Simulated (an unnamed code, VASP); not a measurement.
# Li3SI: VASP beside the unnamed code, part 2 of 2

Wanted: the spread between two codes on one cell, functional and k mesh. The cell is taken from a series of runs on this material, whose earlier steps may have relaxed, scaled, displaced or heated it; both programs get it as it stands.

VASP 6.6.1 and the unnamed code.

So far: Set-up; the unnamed code: relaxation of cell and atoms, LDA; VASP: relaxation of cell and atoms, LDA.

The structure was built from a prototype and need not be the compound's stable phase.

## (3) VASP: relaxation of cell and atoms, LDA (continued)

Level of this step: VASP Kohn-Sham DFT of a periodic cell, LDA, VASP PAW LDA potentials, recommended; plane waves and PAW (I, S, Li_sv) (VASP).

Numbers of over 12 decimals in the logs are rounded to 6 here.

Parts of OUTCAR (step 3):

```text
 ion  position               nearest neighbor table
   1  0.500  0.500  0.500-
   2  0.000  0.000  0.000-   3 2.21   4 2.21   5 2.21   3 2.21   4 2.21   5 2.21
   3  0.000  0.000  0.500-   2 2.21   2 2.21
   4  0.000  0.500  0.000-   2 2.21   2 2.21
   5  0.500  0.000  0.000-   2 2.21   2 2.21

----------------------------------------------------------------------------------------

  volume of cell :      86.7879

  direct lattice vectors                    reciprocal lattice vectors
     4.427444210  0.000000000  0.000000000     0.225863941  0.000000000  0.000000000
     0.000000000  4.427444210  0.000000000     0.000000000  0.225863941  0.000000000
     0.000000000  0.000000000  4.427444210     0.000000000  0.000000000  0.225863941

 Following reciprocal coordinates:
            Coordinates               Weight
  0.000000  0.000000  0.000000      1.000000
  0.200000  0.000000  0.000000      6.000000
  0.400000  0.000000  0.000000      6.000000
  0.200000  0.200000  0.000000     12.000000
  0.400000  0.200000  0.000000     24.000000
  0.400000  0.400000  0.000000     12.000000
  0.200000  0.200000  0.200000      8.000000
  0.400000  0.200000  0.200000     24.000000
  0.400000  0.400000  0.200000     24.000000
  0.400000  0.400000  0.400000      8.000000
   k-points           NKPTS =     10   k-points in BZ     NKDIM =     10   number of bands    NBANDS=     15
   number of dos      NEDOS =    301   number of ions     NIONS =      5
   total plane-waves  NPLWV =  46656
   dimension x,y,z NGX =    36 NGY =   36 NGZ =   36
   dimension x,y,z NGXF=    72 NGYF=   72 NGZF=   72
   ions per type =               1   1   3
   NGX,Y,Z   is equivalent  to a cutoff of  13.52, 13.52, 13.52 a.u.
   NGXF,Y,Z  is equivalent  to a cutoff of  27.04, 27.04, 27.04 a.u.
 SYSTEM =  unknown system
[...]
0.00000      0.00000      0.00000        -0.000000      0.000000      0.000000
     -0.00000     -0.00000      2.30939        -0.000000     -0.000000      0.000000
      0.00000      2.30939     -0.00000         0.000000      0.000000      0.000000
      2.30939     -0.00000      0.00000        -0.000000      0.000000     -0.000000
 -----------------------------------------------------------------------------------
    total drift:                                0.000000      0.000000     -0.000000

  FREE ENERGIE OF THE ION-ELECTRON SYSTEM (eV)
  ---------------------------------------------------
  free  energy   TOTEN  =       -19.1956152238 eV

  energy  without entropy=      -19.1956152238  energy(sigma->0) =      -19.19561522

--------------------------------------- Ionic step        4  -------------------------------------------

 number of electron      22.0000003 magnetization

 Free energy of the ion-electron system (eV)
  ---------------------------------------------------
  PAW double counting   =      1245.54839680    -1261.39092554
  entropy T*S    EENTRO =        -0.00000000
  ext. energy  EPLUGINS =         0.00000000
  ---------------------------------------------------
  free energy    TOTEN  =       -19.19600184 eV

  energy without entropy =      -19.19600184  energy(sigma->0) =      -19.19600184

 E-fermi :   3.3308

 val. band max:        2.1258093729   @ k =   0.4000   0.4000   0.0000
 cond. band min:       5.6616339911   @ k =   0.4000   0.4000   0.0000
 fundamental gap:      3.5358246182
 Fermi energy:         3.3308047308

 k-point     1 :       0.0000    0.0000    0.0000
  band No.  band energies     occupation
      1     -41.4750      2.00000
      2     -41.4631      2.00000
      3     -41.4631      2.00000
      4      -9.6745      2.00000
      5      -8.1130      2.00000
      6      -0.2591      2.00000
      7      -0.2591      2.00000
      8      -0.2591      2.00000
      9       1.9023      2.00000
     10       1.9023      2.00000
     11       1.9023      2.00000
     12       6.0062      0.00000
     13       6.7113      0.00000
     14       6.7113      0.00000
     15      10.4419      0.00000

 k-point     2 :       0.2000    0.0000    0.0000
  band No.  band energies     occupation
      1     -41.4739      2.00000
      2     -41.4640      2.00000
      3     -41.4630      2.00000
      4      -9.6044      2.00000
      5      -8.2005      2.00000
      6      -0.2445      2.00000
      7      -0.0777      2.00000
      8      -0.0777      2.00000
      9       1.3788      2.00000
     10       1.6885      2.00000
     11       1.6885      2.00000
     12       6.6561      0.00000
     13       6.7469      0.00000
     14       7.5936      0.00000
     15       9.2517      0.00000

 k-point     3 :       0.4000    0.0000    0.0000
  band No.  band energies     occupation
      1     -41.4716      2.00000
      2     -41.4662      2.00000
      3     -41.4630      2.00000
      4      -9.4687      2.00000
      5      -8.3636      2.00000
      6      -0.1895      2.00000
      7       0.4141      2.00000
      8       0.4141      2.00000
      9       0.7217      2.00000
     10       1.1310      2.00000
     11       1.1310      2.00000
     12       6.8116      0.00000
     13       7.7239      0.00000
     14       8.9984      0.00000
     15       8.9984      0.00000

------------------------ aborting loop because EDIFF is reached ----------------------------------------

  FORCE on cell =-STRESS in cart. coord.  units (eV):
  Direction    XX          YY          ZZ          XY          YZ          ZX
  --------------------------------------------------------------------------------------
  augment     1.63317     1.63317     1.63317    -0.00000     0.00000     0.00000
  -------------------------------------------------------------------------------------
  Total       -0.0035665     -0.0035665     -0.0035665     -0.0000000      0.0000000     -0.0000000
  in kB       -0.0583473     -0.0583473     -0.0583473     -0.0000000      0.0000000     -0.0000000
  external PRESSURE =      -0.0583473 kB  Pullay stress =       0.0000000 kB

 VOLUME and BASIS-vectors are now :
 -----------------------------------------------------------------------------
  energy-cutoff  :      600.00
  volume of cell :       97.93
      direct lattice vectors                 reciprocal lattice vectors
     4.609397189 -0.000000000  0.000000000     0.216948108 -0.000000000  0.000000000
     0.000000000  4.609397189 -0.000000000     0.000000000  0.216948108  0.000000000
    -0.000000000 -0.000000000  4.609397189    -0.000000000  0.000000000  0.216948108

 POSITION                                       TOTAL-FORCE (eV/Angst)
 -----------------------------------------------------------------------------------
      2.30470      2.30470      2.30470         0.000000      0.000000      0.000000
      0.00000      0.00000      0.00000        -0.000000      0.000000      0.000000
     -0.00000     -0.00000      2.30470        -0.000000     -0.000000      0.000000
      0.00000      2.30470     -0.00000         0.000000      0.000000      0.000000
      2.30470     -0.00000      0.00000        -0.000000      0.000000      0.000000
 -----------------------------------------------------------------------------------
    total drift:                                0.000000      0.000000     -0.000000

  FREE ENERGIE OF THE ION-ELECTRON SYSTEM (eV)
  ---------------------------------------------------
  free  energy   TOTEN  =       -19.1960018431 eV

  energy  without entropy=      -19.1960018431  energy(sigma->0) =      -19.19600184

 reached required accuracy - stopping structural energy minimisation

[... 7 further parts left out ...]
```

CONTCAR:

```
Li3SI
   1.00000000000000
     4.6093971886346852   -0.0000000000000000    0.0000000000000000
     0.0000000000000000    4.6093971886346852   -0.0000000000000000
    -0.0000000000000000   -0.0000000000000000    4.6093971886346852
  I               S               Li
     1     1     3
Direct
     0.5000000000000000    0.5000000000000000    0.5000000000000000
     0.0000000000000000    0.0000000000000000    0.0000000000000000
     0.0000000000000000    0.0000000000000000    0.5000000000000000
     0.0000000000000000    0.5000000000000000    0.0000000000000000
     0.5000000000000000    0.0000000000000000    0.0000000000000000
```

## (4) Comparison

Known differences besides the potentials themselves: the two LDA forms differ slightly; the data sets hold 32 valence electrons in the unnamed code (on its default PAW (the set named soft_2) files) and 22 in VASP; the cutoff is 420 eV in the unnamed code and 600 eV in VASP; VASP's log shows a relativistic correction to its local exchange, the unnamed code's none; the unnamed code adds a Pulay correction to the stress that steers its cell, VASP none. Total energies have different zeros and are not compared.

Both answers:

```
                                         quantity  unnamed  VASP  difference
                                      volume (Å³)   97.91  97.93     -0.03 %
edge a after relaxation, in the typed setting (Å)   4.609  4.609     -0.01 %
```

## (5) Outcome

| Property | Result |
| --- | --- |
| difference in volume (relaxation of cell and atoms, LDA) | -0.027 % |

What this shows: The difference in volume is -0.027 % (relaxation of cell and atoms, LDA), within the 1.2 % picked in this series as the mark of a large difference, as far as the stopping tolerances let one tell. The data sets hold unlike numbers of valence electrons (32 in the unnamed code and 22 in VASP), so part of the differences may come from the potentials. How closely two codes agree says nothing of how well the functional describes the real material.

What the underlying runs cost (cell relaxation, LDA, Li3SI, 5 atoms, k-mesh 5×5×5), on shared hosts:

| program | cutoff | hardware | wall time |
| --- | --- | --- | --- |
| VASP | 600 eV | 1 MPI rank of an x86-64 processor (model not recorded) | not given |
| unnamed code | 420 eV | 1 thread of Intel Xeon Platinum 8488C (Sapphire Rapids) | 5.5 s |

[Lines on the potential files, build, host, timing and source positions are cut from VASP's logs without a mark.]

[Logs are printed without paths, hosts, clocks, repeated set-up lines and the standing remarks that a program may print on its own settings, such as how far it seeks lower states.]

[Hosts, paths, dates, database ids (printed as entryN), source tags and the programs' standing remarks are cut or masked in the printed files.]

[VASP runs that did not converge can be left out without a line of their own.]
